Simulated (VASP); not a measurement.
# SmSb (Fm-3m) in VASP: single point with r2SCAN

Aim: the single point of SmSb with r2SCAN.

All numbers are computed with VASP 6.6.1; they aren't measurements. Logs are shortened: lines on timing, memory, paths and dates and some standing lists are left out, and cuts for length are marked.

## Step 1: The cell of the first run

Symmetry: Fm-3m, No. 225, cubic system. Conventional cell: a = 6.268 Å, b = 6.268 Å, c = 6.268 Å, α = 90.00°, β = 90.00°, γ = 90.00°. Sm (site symmetry m-3m) has 6 Sb at 3.13 Å within 4.1 Å. Within 4.1 Å of Sb (site symmetry m-3m) lie 6 Sm at 3.13 Å.

## Step 2: Single point, r2SCAN, collinear spin, ferromagnetic start

POSCAR reads:

```
SmSb
1.0
    0.0000000000      3.1340000000      3.1340000000
    3.1340000000      0.0000000000      3.1340000000
    3.1340000000      3.1340000000      0.0000000000
Sm Sb
1 1
Direct
    0.5000000000      0.5000000000      0.5000000000
    0.0000000000      0.0000000000      0.0000000000
```

INCAR.step1 reads:

```
ALGO = Normal
EDIFF = 1E-5
ENCUT = 800
GGA = PE
GGA_COMPAT = False
ISMEAR = -1
ISPIN = 2
LASPH = True
LCHARG = False
LMAXMIX = 6
LREAL = False
LWAVE = True
MAGMOM = 5 0
NBANDS = 22
NELM = 200
PREC = Accurate
SIGMA = 0.1
```

INCAR.step2 reads:

```
ALGO = Normal
EDIFF = 1E-6
ENCUT = 800
GGA_COMPAT = False
ISIF = 2
ISMEAR = -1
ISPIN = 2
ISTART = 1
LASPH = True
LCHARG = False
LMAXMIX = 6
LMIXTAU = True
LORBIT = 11
LREAL = False
LWAVE = False
MAGMOM = 5 0
METAGGA = R2SCAN
NBANDS = 22
NELM = 200
PREC = Accurate
SIGMA = 0.1
```

KPOINTS reads:

```
k-points
0
Gamma
  6 6 6
```

Potentials or basis: VASP PAW PBE potentials, release 64 (Sm, Sb).

On the command line:

```
> cat potpaw_PBE.64/Sm/POTCAR potpaw_PBE.64/Sb/POTCAR > POTCAR
> cp INCAR.step1 INCAR
> mpirun -np 1 vasp_std > vasp.out
> cp INCAR.step2 INCAR
> mpirun -np 1 vasp_std > vasp.out
```

OUTCAR:

```text
EDIFF = 1E-6
   ENCUT = 800
   ISIF = 2
   ISMEAR = -1
   ISPIN = 2
   ISTART = 1
   LASPH = True
   LORBIT = 11
   LREAL = False
   METAGGA = R2SCAN
   NELM = 200
   PREC = Accurate

 ion  position               nearest neighbor table
   1  0.500  0.500  0.500-   2 3.13   2 3.13   2 3.13   2 3.13   2 3.13   2 3.13
   2  0.000  0.000  0.000-   1 3.13   1 3.13   1 3.13   1 3.13   1 3.13   1 3.13

  LATTYP: Found a face centered cubic cell.
 ALAT       =     6.2680000000

  Lattice vectors:

 A1 = (   0.0000000000,   3.1340000000,   3.1340000000)
 A2 = (   3.1340000000,   0.0000000000,   3.1340000000)
 A3 = (   3.1340000000,   3.1340000000,   0.0000000000)

Analysis of symmetry for initial positions (statically):
=====================================================================
 Subroutine PRICEL returns:
 Original cell was already a primitive cell.

 Routine SETGRP: Setting up the symmetry group for a
 face centered cubic supercell.

 Subroutine GETGRP returns: Found 48 space group operations
 (whereof 48 operations were pure point group operations)
 out of a pool of 48 trial point group operations.

The static configuration has the point symmetry O_h .

Analysis of symmetry for dynamics (positions and initial velocities):
=====================================================================
 Subroutine PRICEL returns:
 Original cell was already a primitive cell.

 Routine SETGRP: Setting up the symmetry group for a
 face centered cubic supercell.

 Subroutine GETGRP returns: Found 48 space group operations
 (whereof 48 operations were pure point group operations)
 out of a pool of 48 trial point group operations.

The dynamic configuration has the point symmetry O_h .

Analysis of structural, dynamic, and magnetic symmetry:
=====================================================================
 Subroutine PRICEL returns:
 Original cell was already a primitive cell.

 Routine SETGRP: Setting up the symmetry group for a
 face centered cubic supercell.

 Subroutine GETGRP returns: Found 48 space group operations
 (whereof 48 operations were pure point group operations)
 out of a pool of 48 trial point group operations.

The overall configuration has the point symmetry O_h .

 Subroutine INISYM returns: Found 48 space group operations
 (whereof 48 operations are pure point group operations),
 and found     1 'primitive' translations

[... 106 lines left out ...]
  volume/ion in A,a.u.               =      30.78       207.73
  Fermi-wavevector in a.u.,A,eV,Ry     =   1.143858  2.161579 17.802027  1.308412
  Thomas-Fermi vector in A             =   2.280552
   LORBIT       =     11    0 simple, 1 ext, 2 COOP (PROOUT), +10 PAW based schemes
   METAGGA = R2SCAN    functional components
   LHFCALC =     F    Hartree Fock is set to
   AEXX    =    0.0000 exact exchange contribution
   IVDW    =     0    specifies the selected vdW correction
   LEPSILON=     F    determine dielectric tensor
   LRPA    =     F    only Hartree local field effects (RPA)
 spin polarized calculation
  energy-cutoff  :      800.00
  volume of cell :       61.56
 maximum number of plane-waves:      3178
 NGX is ok and might be reduce to    42
   NGX = 21   NGY = 21   NGZ = 21

 number of electron      20.9999999 magnetization       5.3481127

 Free energy of the ion-electron system (eV)
  ---------------------------------------------------
  ext. energy  EPLUGINS =         0.00000000
  ---------------------------------------------------
  free energy    TOTEN  =       -64.82011825 eV

  energy without entropy =      -64.69548914  energy(sigma->0) =      -64.75780370

 E-fermi :   4.2344     XC(G=0): -10.2876

 val. band max:        4.2244953295   @ k =  -0.1667   0.1667   0.0000
 cond. band min:       4.2421190661   @ k =   0.3333   0.3333   0.0000
 fundamental gap:      0.0176237366
 Fermi energy:         4.2343675706

 spin component 1

 k-point     1 :       0.0000    0.0000    0.0000
  band No.  band energies     occupation
      1     -36.9651      1.00000
      2     -15.8312      1.00000
      3     -15.8308      1.00000
      4     -15.8308      1.00000
      5      -5.2077      1.00000
      6       2.9457      1.00000
[... 389 lines left out ...]
     21      11.9913      0.00000
     22      14.2740      0.00000
 Fermi energy:         4.2343675706

 spin component 2

 k-point     1 :       0.0000    0.0000    0.0000
  band No.  band energies     occupation
      1     -34.0808      1.00000
      2     -13.8166      1.00000
      3     -13.8166      1.00000
      4     -13.8166      1.00000
      5      -5.2470      1.00000
      6       5.1363      0.00012
[... 389 lines left out ...]
     21      12.7320      0.00000
     22      14.7187      0.00000

------------------------ aborting loop because EDIFF is reached ----------------------------------------

  FORCE on cell =-STRESS in cart. coord.  units (eV):
  Direction    XX          YY          ZZ          XY          YZ          ZX
  --------------------------------------------------------------------------------------
  -------------------------------------------------------------------------------------
  Total        1.7070449      1.7070449      1.7070449      0.0000000      0.0000000      0.0000000
  in kB       44.4251154     44.4251154     44.4251154      0.0000000      0.0000000      0.0000000
  external PRESSURE =      44.4251154 kB  Pullay stress =       0.0000000 kB

 VOLUME and BASIS-vectors are now :
 -----------------------------------------------------------------------------
  energy-cutoff  :      800.00
  volume of cell :       61.56
      direct lattice vectors                 reciprocal lattice vectors
     0.000000000  3.134000000  3.134000000    -0.159540523  0.159540523  0.159540523
     3.134000000  0.000000000  3.134000000     0.159540523 -0.159540523  0.159540523
     3.134000000  3.134000000  0.000000000     0.159540523  0.159540523 -0.159540523

 POSITION                                       TOTAL-FORCE (eV/Angst)
 -----------------------------------------------------------------------------------
      3.13400      3.13400      3.13400        -0.000000      0.000000      0.000000
      0.00000      0.00000      0.00000         0.000000     -0.000000     -0.000000
 -----------------------------------------------------------------------------------
    total drift:                               -0.000000     -0.000000     -0.000000

  FREE ENERGIE OF THE ION-ELECTRON SYSTEM (eV)
  ---------------------------------------------------
  free  energy   TOTEN  =       -64.8201182537 eV

  energy  without entropy=      -64.6954891425  energy(sigma->0) =      -64.75780370

 total charge

# of ion       s       p       d       f       tot
--------------------------------------------------
    1        2.044   5.703   0.462   5.358  13.568
    2        1.115   1.457   0.011   0.000   2.584
--------------------------------------------------
tot          3.159   7.160   0.474   5.358  16.152

 magnetization (x)

# of ion       s       p       d       f       tot
--------------------------------------------------
    1       -0.030  -0.160   0.066   5.316   5.192
    2       -0.013  -0.087   0.002   0.000  -0.098
--------------------------------------------------
tot         -0.043  -0.247   0.068   5.316   5.094
```

OUTCAR.step1:

```text
EDIFF = 1E-5
   ENCUT = 800
   GGA = PE
   ISMEAR = -1
   ISPIN = 2
[... 1030 lines left out ...]
      3.13400      3.13400      3.13400         0.000000      0.000000      0.000000
      0.00000      0.00000      0.00000        -0.000000     -0.000000      0.000000
 -----------------------------------------------------------------------------------
    total drift:                               -0.000000     -0.000000     -0.000000

  FREE ENERGIE OF THE ION-ELECTRON SYSTEM (eV)
  ---------------------------------------------------
  free  energy   TOTEN  =       -15.4759523359 eV

  energy  without entropy=      -15.2119463993  energy(sigma->0) =      -15.34394937
```

OSZICAR.step1:

```text
N       E                     dE             d eps       ncg     rms          rms(c)
DAV:   1     0.154502757359E+03    0.15450E+03   -0.92912E+03  1984   0.465E+03
DAV:   2     0.156664503793E+02   -0.13884E+03   -0.12259E+03  2042   0.375E+02
[... 19 lines left out ...]
DAV:  22    -0.154755921460E+02   -0.76754E-03   -0.78071E-03  2084   0.183E+00    0.496E-01
DAV:  23    -0.154761071715E+02   -0.51503E-03   -0.88624E-04  2312   0.467E-01    0.359E-01
DAV:  24    -0.154760179848E+02    0.89187E-04   -0.13175E-04  2328   0.158E-01    0.351E-01
DAV:  25    -0.154759587574E+02    0.59227E-04   -0.74822E-05  2034   0.185E-01    0.200E-01
DAV:  26    -0.154759495831E+02    0.91743E-05   -0.13021E-04  2162   0.190E-01    0.895E-02
DAV:  27    -0.154759523359E+02   -0.27529E-05   -0.10291E-05  1170   0.312E-02
   1 F= -.15475952E+02 E0= -.15343949E+02  d E =-.264006E+00  mag=     5.4020
```

Run time: 10 min. Hardware: 1 thread of Intel Xeon 8481C, shared host; peak memory 0.4 GiB.

Results:

```
Free energy                                           : -64.8201 eV
Pressure                                              : 4.4 GPa
Net moment                                            : 5.35 μB per cell
Site moments                                          : Sm +5.19; Sb -0.10 μB
Valence electrons inside the program's atomic spheres : Sm 13.57; Sb 2.58
```

Levels at points of the mesh, in eV from the Fermi level:
Spin up:
```
           k point  band 9  band 10  band 11  band 12  band 13  band 14  band 15  band 16  band 17  band 18
(0.00, 0.00, 0.00)   -0.63    -0.63    -0.63     0.71     1.82     1.82     1.82     2.11     2.11     2.11
(0.50, 0.00, 0.00)   -1.33    -1.33    -1.28    -0.26    -0.23    -0.23     0.79     4.30     4.30     4.65
(0.50, 0.50, 0.00)   -1.35    -0.48    -0.48    -0.25     0.41     0.52     0.52     0.82     3.67     4.56
```
Spin down:
| k point | band 6 | band 7 | band 8 | band 9 | band 10 | band 11 |
| --- | --- | --- | --- | --- | --- | --- |
| (0.00, 0.00, 0.00) | 0.90 | 0.90 | 0.90 | 2.62 | 2.62 | 2.62 |
| (0.50, 0.00, 0.00) | -3.32 | -1.16 | -1.16 | 3.44 | 4.05 | 4.49 |
| (0.50, 0.50, 0.00) | -1.71 | -0.02 | -0.02 | 0.77 | 3.71 | 4.48 |

Caveat: the magnetic or orbital state may not be the lowest; the cell stands under pressure; the PAW data sets were made with another functional, which shifts forces and pressure a little; spin-orbit coupling is left out, which moves the levels of the heavy elements; semilocal functionals describe open f shells poorly, which spoils levels, moments and volumes.
